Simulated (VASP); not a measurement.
# YRh2: the relaxed cell at several levels

How close do the usual functionals, with and without dispersion, come to the cell of YRh2? The levels: PBEsol, LDA, PBE, r2SCAN and PBEsol + D3(BJ). The start is a cell from a database of measured crystal structures.

Calculated with VASP 6.6.1; PBEsol; plane waves and PAW (Y_sv, Rh_pv), in the first sound run; inputs show where later runs differ.

## 1. Set-up

Before any relaxation, the start is as follows. The structure is cubic, space group Fd-3m (No. 227). Conventional cell: a = 7.498 Å, b = 7.498 Å, c = 7.498 Å, α = 90.00°, β = 90.00°, γ = 90.00°. Nearest to Y lie 12 Rh at 3.11 Å and 4 Y at 3.25 Å. Nearest to Rh lie 6 Rh at 2.65 Å and 6 Y at 3.11 Å. Farther neighbours are not listed.

## 2. Relaxation with PBEsol

The start need not lie at this functional's minimum. ISIF = 3 frees volume, shape and positions, and EDIFFG sets the threshold on forces and stress at which the search stops. PBEsol restores the gradient expansion of exchange and is tuned for the cells of solids.

INCAR

```
SYSTEM = YRh2
PREC = Accurate
ENCUT = 520
EDIFF = 1E-06
NELM = 100
ISMEAR = -1
SIGMA = 0.05
LREAL = .FALSE.
ALGO = Normal
GGA = PS
NBANDS = 50
LASPH = .TRUE.
LORBIT = 11
LWAVE = .FALSE.
LCHARG = .FALSE.
KPAR = 2
IBRION = 2
NSW = 60
ISIF = 3
EDIFFG = -0.01
```

POSCAR

```
YRh2
1.0
    0.0000000000      3.7490000000      3.7490000000
    3.7490000000      0.0000000000      3.7490000000
    3.7490000000      3.7490000000      0.0000000000
Y Rh
2 4
Direct
    0.0000000000      0.0000000000      0.0000000000
    0.2500000000      0.2500000000      0.2500000000
    0.6250000000      0.6250000000      0.6250000000
    0.1250000000      0.6250000000      0.6250000000
    0.6250000000      0.6250000000      0.1250000000
    0.6250000000      0.1250000000      0.6250000000
```

KPOINTS

```
Automatic mesh
0
Gamma
5 5 5
0 0 0
```

Potentials, in the order of the species: Y_sv and Rh_pv (PBE family, release 64).

Run with:

```
mpirun -np 2 vasp_std
```

The log of the run:

```text
[banner, memory and clock lines left out]
running    2 mpi-ranks, on    1 nodes
 distrk:  each k-point on    1 cores,    2 groups
 distr:  one band on    1 cores,    1 groups

 POSCAR found type information on POSCAR Y Rh
 POSCAR found :  2 types and       6 ions
|                                                                             |
|               ----> ADVICE to this user running VASP <----                  |
|                                                                             |
|     You enforced a specific xc type in the INCAR file but a different       |
|     [... a line on the potential file left out ...]
|     I HOPE YOU KNOW WHAT YOU ARE DOING!                                     |
|                                                                             |

 LDA part: xc-table for (Slater+PW92), standard interpolation
 POSCAR, INCAR and KPOINTS ok, starting setup
 FFT: planning ... GRIDC
 FFT: planning ... GRID_SOFT
 FFT: planning ... GRID
 WAVECAR not read
 entering main loop
       N       E                     dE             d eps       ncg     rms          rms(c)
DAV:   1     0.902032430274E+03    0.90203E+03   -0.48717E+04  1000   0.180E+03
DAV:   2    -0.127878422732E+02   -0.91482E+03   -0.88899E+03  1088   0.540E+02
DAV:   3    -0.514349177204E+02   -0.38647E+02   -0.37388E+02  1402   0.103E+02
DAV:   4    -0.532159970363E+02   -0.17811E+01   -0.17722E+01  1382   0.157E+01
DAV:   5    -0.532507457052E+02   -0.34749E-01   -0.34739E-01  1222   0.229E+00    0.519E+01
DAV:   6    -0.511356965330E+02    0.21150E+01   -0.71066E+00  1020   0.158E+01    0.251E+01
DAV:   7    -0.512286826035E+02   -0.92986E-01   -0.49933E+00  1318   0.904E+00    0.249E+01
DAV:   8    -0.505348680908E+02    0.69381E+00   -0.28254E+00  1190   0.864E+00    0.578E+00
DAV:   9    -0.505285503593E+02    0.63177E-02   -0.20063E-01  1056   0.250E+00    0.155E+00
DAV:  10    -0.505226306666E+02    0.59197E-02   -0.27563E-02  1250   0.667E-01    0.313E-01
DAV:  11    -0.505228980711E+02   -0.26740E-03   -0.25224E-03  1088   0.240E-01    0.267E-01
DAV:  12    -0.505227819609E+02    0.11611E-03   -0.23412E-04  1102   0.729E-02    0.288E-02
DAV:  13    -0.505227859412E+02   -0.39802E-05   -0.47705E-05  1150   0.251E-02    0.734E-02
DAV:  14    -0.505227829951E+02    0.29461E-05   -0.11050E-05   972   0.126E-02    0.698E-03
DAV:  15    -0.505227833109E+02   -0.31582E-06   -0.40178E-07   550   0.347E-03
   1 F= -.50522783E+02 E0= -.50506696E+02  d E =-.505228E+02
 curvature:   0.00 expect dE= 0.000E+00 dE for cont linesearch  0.000E+00
 trial: gam= 0.00000 g(F)=  0.382E-48 g(S)=  0.143E+00 ort = 0.000E+00 (trialstep = 0.100E+01)
 search vector abs. value=  0.143E+00
 bond charge predicted
       N       E                     dE             d eps       ncg     rms          rms(c)
DAV:   1    -0.575989915497E+02   -0.70762E+01   -0.97444E+01  1000   0.672E+01    0.328E+01
DAV:   2    -0.561513666940E+02    0.14476E+01   -0.68743E+01  1082   0.465E+01    0.296E+01
DAV:   3    -0.508258343802E+02    0.53255E+01   -0.11513E+01  1112   0.190E+01    0.914E+00
DAV:   4    -0.504602732434E+02    0.36556E+00   -0.15521E+00  1342   0.409E+00    0.370E+00
DAV:   5    -0.504558102170E+02    0.44630E-02   -0.20066E-01  1358   0.135E+00    0.235E+00
DAV:   6    -0.504699269530E+02   -0.14117E-01   -0.50042E-02  1480   0.830E-01    0.841E-01
DAV:   7    -0.504730189629E+02   -0.30920E-02   -0.34821E-02  1578   0.493E-01    0.521E-01
DAV:   8    -0.504731743552E+02   -0.15539E-03   -0.19119E-03  1220   0.154E-01    0.351E-01
DAV:   9    -0.504731973127E+02   -0.22958E-04   -0.19881E-04  1092   0.730E-02    0.707E-02
DAV:  10    -0.504731948607E+02    0.24520E-05   -0.12928E-05  1156   0.131E-02    0.124E-02
DAV:  11    -0.504731926437E+02    0.22170E-05   -0.62802E-06  1078   0.962E-03    0.409E-03
DAV:  12    -0.504731925062E+02    0.13750E-06   -0.56971E-07   560   0.329E-03
   2 F= -.50473193E+02 E0= -.50458589E+02  d E =0.495908E-01
 trial-energy change:    0.049591  1 .order    0.053858   -0.143358    0.251073
 step:   0.3787(harm=  0.3635)  dis= 0.00000  next Energy=   -50.550162 (dE=-0.274E-01)
 bond charge predicted
       N       E                     dE             d eps       ncg     rms          rms(c)
DAV:   1    -0.532943055648E+02   -0.28211E+01   -0.37990E+01  1000   0.435E+01    0.172E+01
DAV:   2    -0.526375253226E+02    0.65678E+00   -0.25249E+01  1158   0.260E+01    0.199E+01
DAV:   3    -0.505748844442E+02    0.20626E+01   -0.65513E+00  1134   0.126E+01    0.280E+00
DAV:   4    -0.505368949092E+02    0.37990E-01   -0.72945E-01  1272   0.370E+00    0.227E+00
DAV:   5    -0.505421647973E+02   -0.52699E-02   -0.44886E-02  1394   0.918E-01    0.160E+00
DAV:   6    -0.505485422354E+02   -0.63774E-02   -0.10611E-02  1436   0.302E-01    0.501E-01
DAV:   7    -0.505505018534E+02   -0.19596E-02   -0.45092E-03  1470   0.195E-01    0.254E-01
DAV:   8    -0.505504991936E+02    0.26598E-05   -0.10853E-04  1090   0.460E-02    0.489E-02
DAV:   9    -0.505505019878E+02   -0.27942E-05   -0.11422E-05   966   0.174E-02    0.174E-02
DAV:  10    -0.505505008559E+02    0.11319E-05   -0.16886E-06   842   0.612E-03    0.565E-03
DAV:  11    -0.505505009496E+02   -0.93651E-07   -0.15635E-07   518   0.241E-03
   3 F= -.50550501E+02 E0= -.50534998E+02  d E =-.277176E-01
 curvature:  -0.18 expect dE=-0.398E-05 dE for cont linesearch -0.398E-05
 trial: gam=-0.01221 g(F)=  0.248E-50 g(S)=  0.219E-04 ort = 0.177E-02 (trialstep = 0.876E+00)
 search vector abs. value=  0.345E-08
 reached required accuracy - stopping structural energy minimisation
```

Elapsed: 98 s, on 2 MPI ranks of Intel Xeon Platinum 8259CL at 2.50GHz (Skylake/Cascade Lake), shared host; peak memory 0.53 GiB.

The logs omit lines about the potential files and the build; timing stands in the text.

OUTCAR, selected parts (step 2):

```text
ion  position               nearest neighbor table
   1  0.000  0.000  0.000-   3 3.11   5 3.11   6 3.11   3 3.11   4 3.11   5 3.11   3 3.11   4 3.11
                             6 3.11   4 3.11   5 3.11   6 3.11   2 3.25   2 3.25   2 3.25   2 3.25
   2  0.250  0.250  0.250-   4 3.11   5 3.11   6 3.11   3 3.11   4 3.11   6 3.11   3 3.11   4 3.11
                             5 3.11   3 3.11   5 3.11   6 3.11   1 3.25   1 3.25   1 3.25   1 3.25
   3  0.625  0.625  0.625-   4 2.65   5 2.65   6 2.65   5 2.65   6 2.65   4 2.65   1 3.11   2 3.11
                             1 3.11   2 3.11   1 3.11   2 3.11
   4  0.125  0.625  0.625-   3 2.65   5 2.65   6 2.65   3 2.65   5 2.65   6 2.65   2 3.11   1 3.11
                             1 3.11   2 3.11   2 3.11   1 3.11
   5  0.625  0.625  0.125-   3 2.65   3 2.65   4 2.65   6 2.65   6 2.65   4 2.65   1 3.11   2 3.11
                             1 3.11   2 3.11   1 3.11   2 3.11
   6  0.625  0.125  0.625-   3 2.65   5 2.65   3 2.65   4 2.65   5 2.65   4 2.65   2 3.11   1 3.11
                             2 3.11   2 3.11   1 3.11   1 3.11

  LATTYP: Found a face centered cubic cell.
 ALAT       =     7.4980000000

 Subroutine GETGRP returns: Found 48 space group operations
 (whereof 24 operations were pure point group operations)

The static configuration has the point symmetry T_d .
 The point group associated with its full space group is O_h .

 Found     10 irreducible k-points:

   k-points           NKPTS =     10   k-points in BZ     NKDIM =     10   number of bands    NBANDS=     50

   dimension x,y,z NGX =    40 NGY =   40 NGZ =   40
   dimension x,y,z NGXF=    80 NGYF=   80 NGZF=   80

   ENCUT  =  520.0 eV  38.22 Ry    6.18 a.u.   9.86  9.86  9.86*2*pi/ulx,y,z

   NELECT =      82.0000    total number of electrons

 k-points in reciprocal lattice and weights: Automatic mesh
   0.00000000  0.00000000  0.00000000       0.008
   0.20000000  0.00000000  0.00000000       0.064
   0.40000000  0.00000000  0.00000000       0.064
   0.20000000  0.20000000  0.00000000       0.048
   0.40000000  0.20000000  0.00000000       0.192
  -0.40000000  0.20000000  0.00000000       0.192
  -0.20000000  0.20000000  0.00000000       0.096
   0.40000000  0.40000000  0.00000000       0.048
  -0.40000000  0.40000000  0.00000000       0.096
  -0.40000000  0.40000000  0.20000000       0.192

 average (electrostatic) potential at core
       1 -31.6736       2 -31.6736       3 -73.6695       4 -73.6695       5 -73.6695
       6 -73.6695

 E-fermi :   8.2920

 k-point     1 :       0.0000    0.0000    0.0000
  band No.  band energies     occupation
    ...
     36       7.5112      2.00000
     37       7.5395      2.00000
     38       7.5395      2.00000
     39       7.7786      1.99993
     40       7.7786      1.99993
     41       8.7303      0.00031
     42       8.7303      0.00031
     43       8.7303      0.00031
     44       9.7472      0.00000
     45       9.7472      0.00000
    ...

 k-point     2 :       0.2000    0.0000    0.0000
  band No.  band energies     occupation
    ...
     37       7.5066      2.00000
     38       7.5066      2.00000
     39       8.0547      1.98277
     40       8.0547      1.98277
     41       8.1447      1.90013
     42       8.9305      0.00001
     43       8.9305      0.00001
     44       9.1968      0.00000
     45       9.7470      0.00000
     46       9.9605      0.00000
    ...

 k-point     3 :       0.4000    0.0000    0.0000
  band No.  band energies     occupation
    ...
     37       7.4181      2.00000
     38       7.4444      2.00000
     39       7.4444      2.00000
     40       7.8331      1.99979
     41       7.8331      1.99979
     42       9.5244      0.00000
     43       9.5244      0.00000
     44       9.6444      0.00000
     45       9.7467      0.00000
     46       9.9638      0.00000
    ...

  Total       -0.0301473     -0.0301473     -0.0301473      0.0000000      0.0000000     -0.0000000
  in kB       -0.4686951     -0.4686951     -0.4686951      0.0000000      0.0000000     -0.0000000
  external PRESSURE =      -0.4686951 kB  Pullay stress =       0.0000000 kB

  energy-cutoff  :      520.00
  volume of cell :      103.05
      direct lattice vectors                 reciprocal lattice vectors
     0.000000000  3.721168796  3.721168796    -0.134366385  0.134366385  0.134366385
     3.721168796  0.000000000  3.721168796     0.134366385 -0.134366385  0.134366385
     3.721168796  3.721168796 -0.000000000     0.134366385  0.134366385 -0.134366385

 POSITION                                       TOTAL-FORCE (eV/Angst)
 -----------------------------------------------------------------------------------
      0.00000      0.00000      0.00000        -0.000000     -0.000000     -0.000000
      1.86058      1.86058      1.86058         0.000000      0.000000      0.000000
      4.65146      4.65146      4.65146        -0.000000     -0.000000      0.000000
      4.65146      2.79088      2.79088        -0.000000     -0.000000      0.000000
      2.79088      2.79088      4.65146        -0.000000     -0.000000      0.000000
      2.79088      4.65146      2.79088        -0.000000     -0.000000      0.000000
 -----------------------------------------------------------------------------------
    total drift:                                0.000000      0.000000      0.000000

  FREE ENERGIE OF THE ION-ELECTRON SYSTEM (eV)
  ---------------------------------------------------
  free  energy   TOTEN  =       -50.5505009496 eV

  energy  without entropy=      -50.5194941482  energy(sigma->0) =      -50.53499755

 reached required accuracy - stopping structural energy minimisation

 total charge
# of ion       s       p       d       f       tot
--------------------------------------------------
    1        2.241   6.416   1.064   0.052   9.773
    2        2.241   6.416   1.064   0.052   9.773
    3        0.451   6.258   7.164   0.000  13.873
    4        0.451   6.258   7.164   0.000  13.873
    5        0.451   6.258   7.164   0.000  13.873
    6        0.451   6.258   7.164   0.000  13.873
--------------------------------------------------
tot          6.287  37.864  30.782   0.105  75.037

[... 3 further parts left out ...]
```

The k-mesh is coarse for a metal. The PAW data sets were made with PBE, which is usual practice but a small mismatch for other functionals. The run keeps the 48 symmetry operations of its start, so it cannot find a distortion of lower symmetry.

Relaxation path:

| step | energy less that of the first step (eV) | largest force (eV/Å) | pressure (GPa) | volume (Å³) |
| --- | --- | --- | --- | --- |
| 1 | 0.0000 | 0.0000 | -3.71 | 105.38 |
| 2 | 0.0496 | 0.0000 | 6.89 | 99.31 |
| 3 | -0.0277 | 0.0000 | -0.05 | 103.05 |

| conventional cell, symmetrised | before | after | change |
| --- | --- | --- | --- |
| a (Å) | 7.498 | 7.442 | -0.7 % |
| b (Å) | 7.498 | 7.442 | -0.7 % |
| c (Å) | 7.498 | 7.442 | -0.7 % |
| volume (Å³/atom) | 17.56 | 17.18 | -2.2 % |

Final coordinates:

```cif
data_structure
_symmetry_space_group_name_H-M 'P 1'
_symmetry_Int_Tables_number 1
_cell_length_a 5.2625
_cell_length_b 5.2625
_cell_length_c 5.2625
_cell_angle_alpha 60.000
_cell_angle_beta 60.000
_cell_angle_gamma 60.000
_cell_volume 103.05
loop_
_atom_site_label
_atom_site_type_symbol
_atom_site_fract_x
_atom_site_fract_y
_atom_site_fract_z
_atom_site_occupancy
Y1 Y 0.00000 0.00000 0.00000 1
Y2 Y 0.25000 0.25000 0.25000 1
Rh3 Rh 0.62500 0.62500 0.62500 1
Rh4 Rh 0.12500 0.62500 0.62500 1
Rh5 Rh 0.62500 0.62500 0.12500 1
Rh6 Rh 0.62500 0.12500 0.62500 1
```

Numbers from this step:

```
electrons                       : 82
bands                           : 50
irreducible k-points            : 10
symmetry operations             : 48
free energy (TOTEN)             : -50.5505 eV
energy at zero smearing         : -50.5350 eV
Fermi energy                    : 8.292 eV
pressure                        : -0.04687 GPa
metallic                        : yes
SCF cycles over all ionic steps : 38
```

It ends with forces that vanish by symmetry and a pressure of -0.05 GPa. The volume lies -2.2 % from that of the database's start, which holds the thermal and zero-point expansion of its experiment. The conventional cell has a = 7.442 Å.

(Continued in part 2 of 3.)

[Lines on the potential files, build, host, timing and source positions are cut from VASP's logs without a mark.]

[Logs are printed without paths, hosts, clocks, repeated set-up lines and the standing remarks that a program may print on its own settings, such as how far it seeks lower states.]

[Hosts, paths, dates, database ids (printed as entryN), source tags and the programs' standing remarks are cut or masked in the printed files.]

[A measured line is paired with the nearest computed mode of its activity, which favours agreement.]

[In band tables of VASP the shares of atoms and orbitals are scaled to a sum of 1 inside the atoms' spheres.]
